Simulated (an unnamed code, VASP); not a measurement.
# Cross-check of Cr3PdN between VASP and the unnamed code, part 3 of 3

One calculation is typed for both programs; each brings its own data sets. How far apart do they land? The cell is taken from a series of runs on this material, whose earlier steps may have relaxed, scaled, displaced or heated it; both programs get it as it stands.

VASP 6.6.1 and the unnamed code.

So far: Set-up; VASP: zone-centre phonons, PBEsol.

## (3) the unnamed code: zone-centre phonons, PBEsol

Level of this step: the unnamed code beside VASP: Kohn-Sham DFT, plane waves, PBEsol (unnamed code).

The unnamed code runs on its PAW soft_1 files.

The same cell, functional, mesh and smearing now go to the unnamed code, which takes its cutoff from its data sets.

Input file input.yaml:

```yaml
crystal:
  lattice:
    - [3.7476645041, 0.0, 0.0]
    - [0.0, 3.7476645041, 0.0]
    - [0.0, 0.0, 3.7476645041]
  atoms:
    - { symbol: Cr, position: [0.5, 0.0, 0.5] }
    - { symbol: Cr, position: [0.0, 0.5, 0.5] }
    - { symbol: Cr, position: [0.5, 0.5, 0.0] }
    - { symbol: Pd, position: [0.0, 0.0, 0.0] }
    - { symbol: "N", position: [0.5, 0.5, 0.5] }
kpoints:
  mp_grid: { grid: [12, 12, 12] }
hamiltonian:
  xc: pbesol
  pseudopotentials: { kind: paw, paw: { folder: soft_1 }, xc_functional: pbe }
scf:
  occupations: { method: methfessel_paxton, width: 0.2 }
output:
  eigenvalues: true
phonons:
  method: dfpt
  qmesh: [2, 2, 2]
  temperatures: { t_max: 1000, t_step: 50 }
  qpath:
    path:
      - [[0.0, 0.0, 0.0], [0.0, 0.5, 0.0], [0.5, 0.5, 0.0], [0.0, 0.0, 0.0], [0.5, 0.5, 0.5], [0.0, 0.5, 0.0]]
      - [[0.5, 0.5, 0.5], [0.5, 0.5, 0.0]]
    npoints: 10
```

The run is started by

```bash
$ dft run input.yaml --threads 4 --pin off --max-ram 10240MiB --backend cpu --events-out ev --progress --plain --runs-dir out
```

Numbers of over 12 decimals in the logs are rounded to 6 here.

The program printed:

```text
Engine: dft, aarch64-unknown-linux-gnu
Pseudopotentials: kind: paw
Pseudopotential: Cr, paw, valence charge 14, recommended cutoff 420 eV (normal), soft_1/Cr.paw
Pseudopotential: Pd, paw, valence charge 18, recommended cutoff 420 eV (normal), soft_1/Pd.paw
Pseudopotential: N, paw, valence charge 5, recommended cutoff 420 eV (normal), soft_1/N.paw
Functional definition: PBEsol
  exchange = pbesol_x
  correlation = pbesol_c
Crystal: 5 atoms, lattice volume = 52.636 Å³
Basis set: ecut = 420 eV, 1021 PW (Γ), exchange–correlation on 54×54×54 points (8 copies of the dense FFT grid, shifted against one another)
Bands: 39, of which v1, the nominal top of the filled ones, is band 33 counted from 1 (32 counted from 0)
Symmetry: 48 space group operations
k-points: 84 of 1728
Non-local potential: Cr, projectors of the file, l = 0: 3, l = 1: 2, l = 2: 3, l = 3: 1
Non-local potential: Pd, projectors of the file, l = 0: 2, l = 1: 2, l = 2: 2, l = 3: 1
Non-local potential: N, projectors of the file, l = 0: 2, l = 1: 2, l = 2: 1
PAW form: soft (Blöchl's): semilocal exchange-correlation on the pseudo side does not see the compensation charge
PAW frozen core: Cr, regenerated for the run's functional, and the local potential with it (the file was generated under x = pbe(κ = 0.804, μ = 0.219515), c = pbe(β = 0.066725))
PAW frozen core: Pd, regenerated for the run's functional, and the local potential with it (the file was generated under x = pbe(κ = 0.804, μ = 0.219515), c = pbe(β = 0.066725))
PAW frozen core: N, regenerated for the run's functional, and the local potential with it (the file was generated under x = pbe(κ = 0.804, μ = 0.219515), c = pbe(β = 0.066725))
PAW one-centre angular grid: Cr, 590 points (default); XC on 64 Gauss nodes
PAW one-centre angular grid: Pd, 590 points (default); XC on 64 Gauss nodes
PAW one-centre angular grid: N, 110 points (default); XC on 64 Gauss nodes
Initial density: superposition of atomic densities (chi_scale 0.1, normalization cell, long waves kept (reshape's long-wave potential 0.00 eV rms))
Initial wavefunctions: pseudopotential atomic-orbital guess
Functional: x = pbesol(κ = 0.804, μ = 0.123457), c = pbesol(β = 0.046)
SCF iter   1: F=—  HF=-17345.915897 eV  |F-HF|=—  |Δ(HF+E_count)|=         —  Δρ=3.55e-1  dr2=1.09e2  ethr=3.10e-3  ⟨swp⟩=4.2  Hψ=10297  notcnv=0
preconditioner: auto → Kerker (q_TF=auto, 2.826 Å⁻¹)  [metal: Δε(μ)=0.030 eV  Ē_g=6.165 eV  σ=0.200 eV  W_gap=0.13  n_scr=18 (ndim 8)  ℏωp=29.4 eV  f_vac=0.000  D(μ)=3.30/eV (n_scr^D=32)]
SCF iter   2: F=—  HF=-17336.386066 eV  |F-HF|=—  |Δ(HF+E_count)|=    9.53e0  S|Δr|=    0.00e0  Δρ=1.57e-1  dr2=2.38e1  ethr=3.10e-3  ⟨swp⟩=2.9  Hψ=7525  notcnv=0  defer=20
SCF iter   3: F=—  HF=-17334.356873 eV  |F-HF|=—  |Δ(HF+E_count)|=    2.03e0  S|Δr|=    0.00e0  Δρ=4.32e-2  dr2=2.03e0  ethr=3.10e-3  ⟨swp⟩=2.4  Hψ=5547  notcnv=0  defer=14
SCF iter   4: F=—  HF=-17334.145367 eV  |F-HF|=—  |Δ(HF+E_count)|=   2.12e-1  S|Δr|=    0.00e0  Δρ=1.85e-2  dr2=3.92e-1  ethr=3.10e-3  ⟨swp⟩=2.0  Hψ=4276  notcnv=0  defer=9
SCF iter   5: F=—  HF=-17334.083940 eV  |F-HF|=—  |Δ(HF+E_count)|=   6.14e-2  S|Δr|=    0.00e0  Δρ=3.53e-3  dr2=8.06e-3  ethr=6.03e-4  ⟨swp⟩=1.9  Hψ=3779  notcnv=0  defer=9
SCF iter   6: F=—  HF=-17334.083489 eV  |F-HF|=—  |Δ(HF+E_count)|=   4.51e-4  S|Δr|=    0.00e0  Δρ=1.02e-3  dr2=6.76e-4  ethr=1.24e-5  ⟨swp⟩=2.1  Hψ=4882  notcnv=0  defer=9
SCF iter   7: F=—  HF=-17334.083351 eV  |F-HF|=—  |Δ(HF+E_count)|=   1.38e-4  S|Δr|=    0.00e0  Δρ=2.44e-4  dr2=2.38e-5  ethr=1.04e-6  ⟨swp⟩=2.0  Hψ=4490  notcnv=0  defer=9
SCF iter   8: F=—  HF=-17334.083339 eV  |F-HF|=—  |Δ(HF+E_count)|=   1.21e-5  S|Δr|=    0.00e0  Δρ=1.27e-4  dr2=9.02e-6  ethr=3.66e-8  ⟨swp⟩=2.0  Hψ=5926  notcnv=0  defer=9
SCF iter   9: F=—  HF=-17334.083331 eV  |F-HF|=—  |Δ(HF+E_count)|=   7.12e-6  S|Δr|=    0.00e0  Δρ=2.29e-5  dr2=2.54e-7  ethr=1.39e-8  ⟨swp⟩=2.1  Hψ=4219  notcnv=0  defer=9
SCF iter  10: F=—  HF=-17334.083337 eV  |F-HF|=—  |Δ(HF+E_count)|=   5.85e-6  S|Δr|=    0.00e0  Δρ=8.47e-6  dr2=4.83e-8  ethr=3.91e-10  ⟨swp⟩=2.1  Hψ=4264  notcnv=0  defer=9
SCF iter  11: F=—  HF=-17334.083337 eV  |F-HF|=—  |Δ(HF+E_count)|=   4.74e-9  S|Δr|=    0.00e0  Δρ=1.86e-6  dr2=1.64e-9  ethr=7.43e-11  ⟨swp⟩=2.0  Hψ=3803  notcnv=0  defer=9
SCF iter  12: F=—  HF=-17334.083337 eV  |F-HF|=—  |Δ(HF+E_count)|=  3.64e-10  S|Δr|=    0.00e0  Δρ=7.01e-7  dr2=1.35e-10  ethr=2.52e-12  ⟨swp⟩=2.0  Hψ=6008  notcnv=0  defer=9
SCF iter  13: F=—  HF=-17334.083337 eV  |F-HF|=—  |Δ(HF+E_count)|=  3.27e-11  S|Δr|=    0.00e0  Δρ=1.63e-7  dr2=1.03e-11  ethr=1.00e-12  ⟨swp⟩=2.6  Hψ=4465  notcnv=0  defer=9
SCF iter  14: F=-17334.083337 eV  HF=-17334.083337 eV  |F-HF|=0.00e0  |Δ(HF+E_count)|=    0.00e0  S|Δr|=    0.00e0  Δρ=3.72e-8  dr2=4.07e-13  ethr=1.00e-12  ⟨swp⟩=5.3  Hψ=11320  notcnv=0
the search or the solves at the SCF's close seem to have found levels that the self-consistency loop had missed (the run counts 1). By its estimate they hold under 1e-12 electrons; where the run keeps them, the occupations were computed again with them
SCF 1 converged in 14 iterations: F = -17334.083337 eV  dr2 = 4.07e-13
  greatest PAW one-centre occupation: 1.001 electrons in one spin orbital (limit 2), on the Cr atom at site 0 (counted from 0), in its partial waves of l = 0
phonons: the bands overlap, so this run is a metal and interpolates without the dipole-dipole term. If the crystal is really an insulator or semiconductor, its LO-TO splitting is missing
NSCF: frozen V_eff on 84 k-points
NSCF: frozen V_eff on 343 k-points
DFPT response loops at q = (0, 0, 0) (fractional): preconditioner auto → Kerker (q_TF=auto, 2.826 Å⁻¹) (partly filled bands, converged f_vac=0.000); β = 1.00, the filter's whole step (`scf.mixing.beta` (0.50) is not read by the response loops under this deck's `scf.mixing.preconditioner`; to damp them name `kerker` or `kerker_dos`, under which they read `scf.mixing.beta`, and type it under 1.00, their step now; both keys bind the ground state too); Broyden in place of MSR1
NSCF: frozen V_eff on 686 k-points
DFPT response loops at q = (0, 0, -0.5) (fractional): mixed as the last ones told, above
NSCF: frozen V_eff on 686 k-points
DFPT response loops at q = (0, -0.5, -0.5) (fractional): mixed as the last ones told, above
NSCF: frozen V_eff on 686 k-points
DFPT response loops at q = (-0.5, -0.5, -0.5) (fractional): mixed as the last ones told, above
SCF converged after 14 iterations
Stability not checked: this state was not tested for a lower state beside it, because cold or Methfessel-Paxton smearing, or corrected tetrahedra, fill the levels in a way that the test cannot read (fill_not_monotonic; see scf.lower_state_search)
Free energy (F): -17334.083337 eV
Harris-Foulkes:  -17334.083337 eV  (|F-HF|=0.00e0)
Internal energy: -17334.083355 eV  (E = F + TS)
E sigma→0 (E₀):  -17334.083342 eV
Entropy (-TS):   0.000017 eV (0.003 meV/atom)
Fermi energy:    20.093618 eV
--- Per-component energies (eV) ---
  E_band       = -519.647863
  E_kinetic    = 1495.435838
  E_local      = -5219.723976  (includes V_loc(G=0)·N_el)
  E_nonlocal   = 536.932690
  E_hartree    = 2308.516863
  E_xc         = -547.075677
  E_vxc        = -697.986027  (∫ρ·V_xc dr)
  E_paw        = -7438.624534  (= ΣΔE_a)
  E_vpaw       = -1251.342733  (= ΣTr[D̂ρ^β])
  E_aug_tail   = 0.002600  (compensation charges beyond the density's cutoff)
  E_ewald      = -8470.357781
  E_core_change = 0.810623  (= ΣΔE_core)
  E_smearing   = 0.000017  (= −TS)
  E_closure    = 0.000000  (closes the sum)
  Σ components = -17334.083337   (vs F -17334.083337, Δ=0.00e0)
--- Band table (eV; the first three rows and the last of 84) ---
  k-point 0: bands = [... 29 lower, 19.8800, 19.8800, 20.7578, 20.7578, 21.4417, 21.4417, 21.4417, 21.8957, ... 2 higher]
  k-point 1: bands = [... 29 lower, 19.8561, 19.9008, 20.7350, 20.7709, 21.2895, 21.2895, 21.4388, 21.8442, ... 2 higher]
  k-point 2: bands = [... 29 lower, 19.7154, 19.9623, 20.6691, 20.7028, 20.9319, 20.9319, 21.4314, 21.6969, ... 2 higher]
  k-point 83: bands = [... 29 lower, 20.0497, 20.0497, 20.0497, 20.5150, 20.5150, 20.5150, 21.3945, 21.3945, ... 2 higher]
--- Phonons (Γ-DFPT): 4 representative perturbations + reference (Σ response iterations 13) ---
  ASR residual: 8.965e-5 → 0.000e0 eV/Å²; symmetrization residual: 1.582e-6 eV/Å²
  ASR residual per site (eV/Å²): 4.83e-5 4.83e-5 4.83e-5 8.31e-6 8.96e-5
  Γ frequencies (cm⁻¹): -61.82 -61.82 -61.82 0.00 0.00 0.00 74.62 74.62 74.62 213.08 213.08 213.08 731.91 731.91 731.91
--- Phonons (arbitrary-q DFPT): 4 irreducible q on the 2×2×2 mesh ---
  q = [0.0000, 0.0000, 0.0000] (star 1, of the zone-centre solve; hermiticity 1.23e-7, symmetrization 1.25e-12): -61.82 -61.82 -61.82 -0.00 -0.00 0.00 74.62 74.62 74.62 213.08 213.08 213.08 731.91 731.91 731.91
  q = [0.0000, 0.0000, -0.5000] (star 3, 9 solved perturbations in 2646 linear systems a pass and spin channel, the states on 343 of 1728 k-point pairs; hermiticity 1.43e-7, symmetrization 8.04e-13): 58.10 58.10 79.50 79.50 173.25 173.25 174.79 177.33 190.47 190.47 218.18 355.59 712.41 725.82 725.82
  q = [0.0000, -0.5000, -0.5000] (star 3, 9 solved perturbations in 2646 linear systems a pass and spin channel, the states on 343 of 1728 k-point pairs; hermiticity 1.36e-7, symmetrization 6.93e-14): -35.57 55.92 130.47 130.47 172.82 180.54 192.41 192.41 216.27 216.27 286.51 393.81 721.20 722.81 722.81
  q = [-0.5000, -0.5000, -0.5000] (star 1, 4 solved perturbations in 931 linear systems a pass and spin channel, the states on 343 of 1728 k-point pairs; hermiticity 1.59e-8, symmetrization 1.64e-12): -39.05 -39.05 -39.05 104.28 104.28 104.28 213.14 213.14 213.14 286.80 286.80 400.02 707.93 707.93 707.93
  sum rule: each row above includes the acoustic sum rule's correction from the zone centre's row sums; it moved no ω² by more than (1.32 cm⁻¹)²
  mesh force constants: q→R imaginary residual 5.03e-18; ASR residual 8.965e-5 → 0.000e0 eV/Å²; symmetrization residual 3.553e-14 eV/Å²
  interpolated dispersion: 62 rows × 15 modes
  density of states and harmonic sums: on the 18×18×18 q-mesh, interpolated from the force constants of a 2×2×2 supercell (no non-analytic term)
  largest difference from the sums on the solved wave vectors: F 2.10e-1 eV, S 3.29e-4 and C_V 1.19e-4 eV/K
  zero-point energy: 0.260068 eV/cell   skipped modes (ω ≤ 0): 60, of them read as no rigid motion or as one in doubt: 57 (1.226e-1 modes/cell left out, lowest -61.82 cm⁻¹)   left out of the sums: 8.21e-3 of the cell's modes: C_V's classical limit lies that fraction below 3 k_B per atom; for a crystal, a wire or a layer, F and S can be off by more, and a phonons.interpolated_qmesh denser along its periods is the remedy for the sampling
```

Elapsed: 9.5 min, on 4 threads of Arm Neoverse V1, shared host; peak memory 2.2 GiB.

## (4) Comparison

Known differences besides the potentials themselves: VASP's run holds the zone centre alone; the data sets hold 65 valence electrons in the unnamed code (on its PAW soft_1 files) and 51 in VASP; the cutoff is 420 eV in the unnamed code and 600 eV in VASP; the unnamed code makes its cores anew for this functional, VASP keeps those of its PBE data sets. Total energies have different zeros and are not compared.

Compared:

```
                                                   quantity  unnamed  VASP  difference
optical mode 1 to 3 (imaginary, printed as negative) (cm⁻¹)   -61.8  -60.0        -1.8
                                 optical mode 4 to 6 (cm⁻¹)    74.6   75.6     -1.33 %
                                 optical mode 7 to 9 (cm⁻¹)   213.1  211.3     +0.85 %
                               optical mode 10 to 12 (cm⁻¹)   731.9  737.3     -0.74 %
```

Modes are paired by rising frequency, not by their patterns, so a pair may set unlike modes beside each other; they are those without the splitting of longitudinal modes.

## (5) Results

| Property | Result |
| --- | --- |
| r.m.s. difference of the optical zone-centre modes, each program's sorted by frequency (zone-centre phonons, PBEsol) | 3.0 cm⁻¹ |
| difference in optical mode 4 to 6 (zone-centre phonons, PBEsol) | -1.3 % |

**Reading.** The r.m.s. difference of the optical zone-centre modes, each program's sorted by frequency is 3.0 cm⁻¹ (zone-centre phonons, PBEsol). The data sets hold unlike numbers of valence electrons (65 in the unnamed code and 51 in VASP), so part of the differences may come from the potentials. Among the rows given in per cent, the largest difference of the zone-centre phonons, PBEsol pair is in optical mode 4 to 6, -1.3 %. Such differences can come from data sets, numerical settings and the points named under the comparisons, not from the functional's error against experiment.

[Lines on the potential files, build, host, timing and source positions are cut from VASP's logs without a mark.]

[Logs are printed without paths, hosts, clocks, repeated set-up lines and the standing remarks that a program may print on its own settings, such as how far it seeks lower states.]

[Hosts, paths, dates, database ids (printed as entryN), source tags and the programs' standing remarks are cut or masked in the printed files.]

[VASP runs that did not converge can be left out without a line of their own.]
